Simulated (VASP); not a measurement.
# YSb2 (P1) in VASP: convergence with PREC

Aim: find how far PREC must go before the results for YSb2 settle, at PBE. This setting moves, with any that are tied to it; all else stays.

Program: VASP 6.6.1. These are calculated values, not measurements. Logs are shortened: lines on timing, memory, paths and dates and some standing lists are left out, and cuts for length are marked.

## (1) The cell of the first run

The typed cell holds 3 atoms: a = 3.659 Å, b = 3.659 Å, c = 7.516 Å, α = 90.00°, β = 90.00°, γ = 121.02°.

The cell comes from a database or a generator and needn't be the stable form of this composition.

The cell isn't the ideal one: atoms moved at random, drawn with an rms of 0.02 Å.

## (2) With PREC Low

The input, INCAR:

```
SYSTEM = YSb2
PREC = Low
ENCUT = 520
EDIFF = 1E-7
ISMEAR = 0
SIGMA = 0.02
LREAL = .False.
LASPH = .True.
NELM = 60
ALGO = Normal
ISIF = 2
LWAVE = .False.
LCHARG = .False.
GGA = PE
```

The input, KPOINTS:

```
Automatic mesh
0
Gamma
  7 7 3
  0 0 0
```

The input, POSCAR:

```
YSb2
1.0
    1.8012540000     -3.1850150000      0.0000000000
    1.8012540000      3.1850150000      0.0000000000
    0.0000000000      0.0000000000      7.5164550000
Sb Y
2 1
Direct
    0.0034020000      0.5028100000      0.3251360000
    0.5031000000      0.0014210000      0.6745500000
   -0.0023120000     -0.0032480000     -0.0001850000
```

Potentials or basis: VASP PAW PBE potentials, release 64 (Sb, Y_sv).

Launch:

```bash
$ cat potpaw_PBE.64/Sb/POTCAR potpaw_PBE.64/Y_sv/POTCAR > POTCAR
$ mpirun -np 1 vasp_std > vasp.out
```

It took 57 s on 1 thread of Intel Xeon Platinum 8375C at 2.90GHz (Ice Lake), shared host; peak memory 0.2 GiB.

Results:

```
Free energy            : -15.3610 eV
Pressure               : -0.2 GPa
Largest force          : 0.037 eV/Å
Band gap on the k mesh : none (metal or under the smearing width)
```

## (3) With PREC Medium

INCAR, as its differences from that of step 2:

```diff
@@ -1,3 +1,3 @@
 SYSTEM = YSb2
-PREC = Low
+PREC = Medium
 ENCUT = 520
```

KPOINTS is that of step 2.

POSCAR is that of step 2.

Potentials or basis: VASP PAW PBE potentials, release 64 (Sb, Y_sv).

Launch:

```bash
$ cat potpaw_PBE.64/Sb/POTCAR potpaw_PBE.64/Y_sv/POTCAR > POTCAR
$ mpirun -np 1 vasp_std > vasp.out
```

It took 68 s on 1 thread of Intel Xeon Platinum 8375C at 2.90GHz (Ice Lake), shared host; peak memory 0.21 GiB.

Results:

```
Free energy            : -15.3611 eV
Pressure               : -0.2 GPa
Largest force          : 0.037 eV/Å
Band gap on the k mesh : none (metal or under the smearing width)
```

## (4) With PREC Single

INCAR, as its differences from that of step 3:

```diff
@@ -1,3 +1,3 @@
 SYSTEM = YSb2
-PREC = Medium
+PREC = Single
 ENCUT = 520
```

KPOINTS is that of step 3.

POSCAR is that of step 3.

Launch:

```bash
$ cat potpaw_PBE.64/Sb/POTCAR potpaw_PBE.64/Y_sv/POTCAR > POTCAR
$ mpirun -np 1 vasp_std > vasp.out
```

Wall time 2.2 min (1 thread of Intel Xeon Platinum 8375C at 2.90GHz (Ice Lake), shared host); peak memory 0.21 GiB.

Results:

| Item | Value |
| --- | --- |
| Free energy | -15.3610 eV |
| Pressure | -0.2 GPa |
| Largest force | 0.036 eV/Å |
| Band gap on the k mesh | none (metal or under the smearing width) |

## (5) With PREC Normal

INCAR, as its differences from that of step 4:

```diff
@@ -1,3 +1,3 @@
 SYSTEM = YSb2
-PREC = Single
+PREC = Normal
 ENCUT = 520
```

KPOINTS is that of step 4.

POSCAR is that of step 4.

Launch:

```bash
$ cat potpaw_PBE.64/Sb/POTCAR potpaw_PBE.64/Y_sv/POTCAR > POTCAR
$ mpirun -np 1 vasp_std > vasp.out
```

It took 64 s on 1 thread of Intel Xeon Platinum 8375C at 2.90GHz (Ice Lake), shared host; peak memory 0.23 GiB.

Results:

```
Free energy            : -15.3610 eV
Pressure               : -0.2 GPa
Largest force          : 0.037 eV/Å
Band gap on the k mesh : none (metal or under the smearing width)
```

## (6) With PREC High

INCAR, as its differences from that of step 5:

```diff
@@ -1,3 +1,3 @@
 SYSTEM = YSb2
-PREC = Normal
+PREC = High
 ENCUT = 520
```

KPOINTS is that of step 5.

POSCAR is that of step 5.

Potentials or basis: VASP PAW PBE potentials, release 64 (Sb, Y_sv).

Launch:

```bash
$ cat potpaw_PBE.64/Sb/POTCAR potpaw_PBE.64/Y_sv/POTCAR > POTCAR
$ mpirun -np 1 vasp_std > vasp.out
```

It took 100 s on 1 thread of Intel Xeon Platinum 8375C at 2.90GHz (Ice Lake), shared host; peak memory 0.22 GiB.

Results:

| Property | Result |
| --- | --- |
| Free energy | -15.3610 eV |
| Pressure | -0.2 GPa |
| Largest force | 0.037 eV/Å |
| Band gap on the k mesh | none (metal or under the smearing width) |

## (7) With PREC Accurate

INCAR, as its differences from that of step 6:

```diff
@@ -1,3 +1,3 @@
 SYSTEM = YSb2
-PREC = High
+PREC = Accurate
 ENCUT = 520
```

KPOINTS is that of step 6.

POSCAR is that of step 6.

Potentials or basis: VASP PAW PBE potentials, release 64 (Sb, Y_sv).

Launch:

```bash
$ cat potpaw_PBE.64/Sb/POTCAR potpaw_PBE.64/Y_sv/POTCAR > POTCAR
$ mpirun -np 1 vasp_std > vasp.out
```

OUTCAR:

```text
SYSTEM = YSb2
   PREC = Accurate
   ENCUT = 520
   EDIFF = 1E-7
   ISMEAR = 0
   LREAL = .False.
   LASPH = .True.
   NELM = 60
   ISIF = 2
   GGA = PE

 ion  position               nearest neighbor table
   1  0.003  0.503  0.325-   3 3.05   3 3.06   2 3.18   2 3.19   3 3.96   3 3.99
   2  0.503  0.001  0.675-   3 3.05   3 3.06   1 3.18   1 3.19   3 3.97   3 3.99
   3  0.998  0.997  1.000-   2 3.05   1 3.05   2 3.06   1 3.06   1 3.96   2 3.97   2 3.99   1 3.99

  LATTYP: Found a base centered orthorhombic cell.
 ALAT       =     3.6025080000
 B/A-ratio  =     1.7682209172
 C/A-ratio  =     2.0864506061

  Lattice vectors:

 A1 = (   1.8012540000,  -3.1850150000,   0.0000000000)
 A2 = (   1.8012540000,   3.1850150000,   0.0000000000)
 A3 = (   0.0000000000,   0.0000000000,   7.5164550000)

Analysis of symmetry for initial positions (statically):
=====================================================================
 Subroutine PRICEL returns:
 Original cell was already a primitive cell.

 Routine SETGRP: Setting up the symmetry group for a
 base centered orthorhombic supercell.

 Subroutine GETGRP returns: Found  1 space group operations
 (whereof  1 operations were pure point group operations)
 out of a pool of  8 trial point group operations.

The static configuration has the point symmetry C_1 .

Analysis of symmetry for dynamics (positions and initial velocities):
=====================================================================
 Subroutine PRICEL returns:
 Original cell was already a primitive cell.

 Routine SETGRP: Setting up the symmetry group for a
 base centered orthorhombic supercell.

 Subroutine GETGRP returns: Found  1 space group operations
 (whereof  1 operations were pure point group operations)
 out of a pool of  8 trial point group operations.

The dynamic configuration has the point symmetry C_1 .

 Subroutine INISYM returns: Found  1 space group operations
 (whereof  1 operations are pure point group operations),
 and found     1 'primitive' translations

----------------------------------------------------------------------------------------

                                     Primitive cell

  volume of cell :      86.2441

  direct lattice vectors                    reciprocal lattice vectors
     1.801254000 -3.185015000  0.000000000     0.277584394 -0.156985132  0.000000000
     1.801254000  3.185015000  0.000000000     0.277584394  0.156985132  0.000000000
     0.000000000  0.000000000  7.516455000     0.000000000  0.000000000  0.133041440

  length of vectors
     3.659075911  3.659075911  7.516455000     0.318900341  0.318900341  0.133041440

  position of ions in fractional coordinates (direct lattice)
     0.003402000  0.502810000  0.325136000
     0.503100000  0.001421000  0.674550000
[... 88 lines left out ...]
   TEBEG  =    0.0;   TEEND  =   0.0 temperature during run
   PSTRESS=    0.0 pullay stress
   NELECT =      21.0000    total number of electrons
   NUPDOWN=      -1.0000    fix difference up-down
   EMIN   =  10.00;   EMAX   =-10.00  energy-range for DOS
   EFERMI =   0.00;   METHOD = LEGACY
   ISMEAR =     0;   SIGMA  =   0.02  broadening in eV -4-tet -1-fermi 0-gaus
   EFERMI_NEDOS =   21; number of points for ismear=-14 and -15
   IALGO  =     38    algorithm
   IMIX   =      4    mixing-type and parameters
     AMIX     =   0.40;   BMIX     =  1.00
     AMIX_MAG =   1.60;   BMIX_MAG =  1.00
  volume/ion in A,a.u.               =      28.75       194.00
  Fermi-wavevector in a.u.,A,eV,Ry     =   1.022284  1.931836 14.218958  1.045064
  Thomas-Fermi vector in A             =   2.155955
   LORBIT       =      0    0 simple, 1 ext, 2 COOP (PROOUT), +10 PAW based schemes
   GGA     = PE    functional components
   LHFCALC =     F    Hartree Fock is set to
   AEXX    =    0.0000 exact exchange contribution
   IVDW    =     0    specifies the selected vdW correction
   LEPSILON=     F    determine dielectric tensor
   LRPA    =     F    only Hartree local field effects (RPA)
 non-spin polarized calculation
 Gauss-broadening in eV      SIGMA  =   0.02
  energy-cutoff  :      520.00
  volume of cell :       86.24
 maximum number of plane-waves:      2343
   NGX = 13   NGY = 13   NGZ = 27

 number of electron      21.0000001 magnetization

 Free energy of the ion-electron system (eV)
  ---------------------------------------------------
  ext. energy  EPLUGINS =         0.00000000
  ---------------------------------------------------
  free energy    TOTEN  =       -15.36104701 eV

  energy without entropy =      -15.36029667  energy(sigma->0) =      -15.36067184

 E-fermi :   6.2807     XC(G=0):  -9.8959

 val. band max:        6.2582680151   @ k =   0.1429   0.1429   0.0000
 cond. band min:       6.2833573053   @ k =   0.1429   0.0000   0.0000
 fundamental gap:      0.0250892903
 Fermi energy:         6.2807445333

 k-point     1 :       0.0000    0.0000    0.0000
  band No.  band energies     occupation
      1     -36.3437      2.00000
      2     -16.4466      2.00000
      3     -16.1733      2.00000
      4     -16.1723      2.00000
      5      -5.2238      2.00000
      6      -3.0161      2.00000
      7       1.2336      2.00000
      8       5.7477      2.00000
      9       7.1837      0.00000
     10       7.9335      0.00000
     11       7.9588      0.00000
     12       8.1857      0.00000
     13       8.2944      0.00000
     14       8.3901      0.00000
[... 377 lines left out ...]
      1     -36.3067      2.00000
      2     -16.5342      2.00000
      3     -16.3607      2.00000
      4     -16.3079      2.00000
      5      -2.9999      2.00000
      6      -1.5513      2.00000
      7       1.5855      2.00000
      8       3.6355      2.00000
      9       3.8502      2.00000
     10       4.4134      2.00000
     11       5.9629      2.00000
     12       6.4958      0.00000
     13       7.2560      0.00000
     14       8.8896      0.00000

 [... further k-points ...]

------------------------ aborting loop because EDIFF is reached ----------------------------------------

  FORCE on cell =-STRESS in cart. coord.  units (eV):
  Direction    XX          YY          ZZ          XY          YZ          ZX
  --------------------------------------------------------------------------------------
  -------------------------------------------------------------------------------------
  Total       -0.1299409     -0.0463347     -0.0920690     -0.0010346     -0.0876633      0.0039316
  in kB       -2.4139421     -0.8607705     -1.7103868     -0.0192193     -1.6285411      0.0730378
  external PRESSURE =      -1.6616998 kB  Pullay stress =       0.0000000 kB

 VOLUME and BASIS-vectors are now :
 -----------------------------------------------------------------------------
  energy-cutoff  :      520.00
  volume of cell :       86.24
      direct lattice vectors                 reciprocal lattice vectors
     1.801254000 -3.185015000  0.000000000     0.277584394 -0.156985132  0.000000000
     1.801254000  3.185015000  0.000000000     0.277584394  0.156985132  0.000000000
     0.000000000  0.000000000  7.516455000     0.000000000  0.000000000  0.133041440

 POSITION                                       TOTAL-FORCE (eV/Angst)
 -----------------------------------------------------------------------------------
      0.91182      1.59062      2.44387        -0.007969     -0.020693      0.029550
      0.90877     -1.59786      5.07022        -0.004912      0.019513     -0.031086
      3.59249     -0.00298      7.51506         0.012881      0.001180      0.001536
 -----------------------------------------------------------------------------------
    total drift:                               -0.000088      0.000006      0.000002

  FREE ENERGIE OF THE ION-ELECTRON SYSTEM (eV)
  ---------------------------------------------------
  free  energy   TOTEN  =       -15.3610470070 eV

  energy  without entropy=      -15.3602966730  energy(sigma->0) =      -15.36067184
```

OSZICAR:

```text
N       E                     dE             d eps       ncg     rms          rms(c)
DAV:   1     0.927921138461E+02    0.92792E+02   -0.88596E+03  2072   0.127E+03
DAV:   2    -0.979503928786E+01   -0.10259E+03   -0.10101E+03  2606   0.250E+02
DAV:   3    -0.153689970868E+02   -0.55740E+01   -0.54769E+01  2932   0.487E+01
DAV:   4    -0.156476880524E+02   -0.27869E+00   -0.27805E+00  3080   0.104E+01
DAV:   5    -0.156529316731E+02   -0.52436E-02   -0.52431E-02  2926   0.140E+00    0.266E+01
DAV:   6    -0.154198798098E+02    0.23305E+00   -0.32366E-01  2222   0.381E+00    0.165E+01
DAV:   7    -0.153686434490E+02    0.51236E-01   -0.52719E-01  2698   0.470E+00    0.130E+00
DAV:   8    -0.153609641300E+02    0.76793E-02   -0.88754E-02  2252   0.205E+00    0.313E-01
DAV:   9    -0.153611200685E+02   -0.15594E-03   -0.37640E-03  3106   0.412E-01    0.158E-01
DAV:  10    -0.153610531254E+02    0.66943E-04   -0.40597E-04  2620   0.134E-01    0.111E-01
DAV:  11    -0.153610460341E+02    0.70913E-05   -0.86640E-05  2888   0.562E-02    0.288E-02
DAV:  12    -0.153610474983E+02   -0.14642E-05   -0.80696E-06  2544   0.195E-02    0.164E-02
DAV:  13    -0.153610468091E+02    0.68918E-06   -0.19401E-06  2580   0.107E-02    0.474E-03
DAV:  14    -0.153610469833E+02   -0.17423E-06   -0.29447E-07  1920   0.418E-03    0.524E-04
DAV:  15    -0.153610470070E+02   -0.23629E-07   -0.22121E-08  1162   0.128E-03
   1 F= -.15361047E+02 E0= -.15360672E+02  d E =-.750334E-03
```

Run time: 1.9 min. Hardware: 1 thread of Intel Xeon Platinum 8375C at 2.90GHz (Ice Lake), shared host; peak memory 0.28 GiB.

What came out:

| Property | Result |
| --- | --- |
| Free energy | -15.3610 eV |
| Pressure | -0.2 GPa |
| Largest force | 0.037 eV/Å |
| Band gap on the k mesh | none (metal or under the smearing width) |

## (8) Summary

```
    PREC  energy less the tightest run, at zero smearing (meV/atom)  SCF cycles  CPU time (s)  peak memory (GiB)
     Low                                                       0.01          15            56                0.2
  Medium                                                      -0.01          15            67               0.21
  Single                                                       0.00          15           130               0.21
  Normal                                                       0.00          15            64               0.23
    High                                                       0.01          15            99               0.22
Accurate                                                       0.00          15           120               0.28
```

Against the tightest run, the energy stays within 1 meV/atom from Low on. The tightest run that finished is the yardstick and may itself not be fully converged.
